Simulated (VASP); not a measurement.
A calculation with VASP 6.6.1 of KDyO3 (native input, structure from a POSCAR):

The input INCAR:

```
PREC = Accurate
ENCUT = 520
EDIFF = 1E-7
ISMEAR = 0
SIGMA = 0.05
LREAL = False
LASPH = True
NELM = 150
ALGO = Normal
ISIF = 2
LWAVE = False
LCHARG = True
ISPIN = 2
MAGMOM = 5 0 0 0 0
LORBIT = 11
LMAXMIX = 6
GGA = RP
LELF = True
LVHAR = True
NBANDS = 36
```

File KPOINTS:

```
Automatic mesh
0
Gamma
  6 6 6
```

File POSCAR:

```
KDyO3
4.4686
    1.000008951349      0.000000000000      0.000000000000
    0.000000000000      1.000008951349      0.000000000000
    0.000000000000      0.000000000000      1.000008951349
Dy K O
1 1 3
Direct
    0.5000000000      0.5000000000      0.5000000000
    0.0000000000      0.0000000000      0.0000000000
    0.0000000000      0.5000000000      0.5000000000
    0.5000000000      0.0000000000      0.5000000000
    0.5000000000      0.5000000000      0.0000000000
```

Potentials or basis: VASP PAW PBE potentials, release 64 (Dy, K_sv, O).

Launch:

```sh
$ cat potpaw_PBE.64/Dy/POTCAR potpaw_PBE.64/K_sv/POTCAR potpaw_PBE.64/O/POTCAR > POTCAR
$ mpirun -np 1 vasp_std > vasp.out
```

The cell comes from a database or a generator and needn't be the stable form of this composition.

Task: Write the same calculation in another form: ASE script, structure typed inline.

Result: As run:

File run.py:

```python
from ase import Atoms
from ase.calculators.vasp import Vasp
from ase.dft.bandgap import bandgap

atoms = Atoms(
    ['Dy', 'K', 'O', 'O', 'O'],
    cell=[[4.46864, 0.0, 0.0], [0.0, 4.46864, 0.0], [0.0, 0.0, 4.46864]],
    scaled_positions=[[0.5, 0.5, 0.5], [0.0, 0.0, 0.0], [0.0, 0.5, 0.5], [0.5, 0.0, 0.5], [0.5, 0.5, 0.0]],
    pbc=True,
)
atoms.set_initial_magnetic_moments([5.0, 0.0, 0.0, 0.0, 0.0])
calc = Vasp(
    directory='calc',
    xc='rpbe',
    pp='PBE',
    setups={'base': 'minimal', 'K': '_sv'},
    prec='Accurate',
    encut=520,
    ediff=1e-07,
    ismear=0,
    sigma=0.05,
    lreal=False,
    lasph=True,
    nelm=120,
    algo='Normal',
    isif=2,
    lwave=False,
    lcharg=False,
    ispin=2,
    lorbit=11,
    lmaxmix=6,
    kpts=[6, 6, 6],
    gamma=True,
    nbands=36,
)
atoms.calc = calc

print('energy (eV):', atoms.get_potential_energy())
print('free energy (eV):', atoms.get_potential_energy(force_consistent=True))
print('forces (eV/A):')
print(atoms.get_forces())
print('stress (eV/A^3, Voigt):', atoms.get_stress())
print('Fermi level (eV):', calc.get_fermi_level())
print('moment (muB):', atoms.get_magnetic_moment())
print('site moments (muB):', atoms.get_magnetic_moments())
gap, top, bottom = bandgap(calc)
print('band gap (eV):', gap, 'from (spin, k, band)', top, 'to', bottom)
```

Potentials or basis: VASP PAW PBE potentials, release 64 (Dy, K_sv, O).

The run is started by

```console
$ python run.py
```

Both were run:

|  | native input, structure from a POSCAR | ASE script, structure typed inline |
| --- | --- | --- |
| Pressure | -2.9 GPa | -2.9 GPa |
| Band gap on the k mesh | none (metal or under the smearing width) | none (metal or under the smearing width) |
| Net moment | 7.00 μB per cell | 7.00 μB per cell |
| Site moments | Dy +5.08; K -0.00; O +0.51 μB | Dy +5.08; K -0.00; O +0.51 μB |
| Valence electrons inside the program's atomic spheres | Dy 17.63; K 7.59; O 4.91 | Dy 17.63; K 7.59; O 4.91 |

Keys that steer only the numerical path or the files written may differ.

Caveat: the magnetic or orbital state may not be the lowest; the PAW data sets were made with another functional, which shifts forces and pressure a little; spin-orbit coupling is left out, which moves the levels of the heavy elements; without U or exact exchange the f levels are misplaced, which can shift volumes.

Of two timed runs behind this (RPBE single point; inputs of 5 atoms), the shorter took 8 min of wall time and the longer 8.6 min, on one MPI rank of Intel Xeon Platinum 8488C (Sapphire Rapids). The hosts were shared with other jobs.
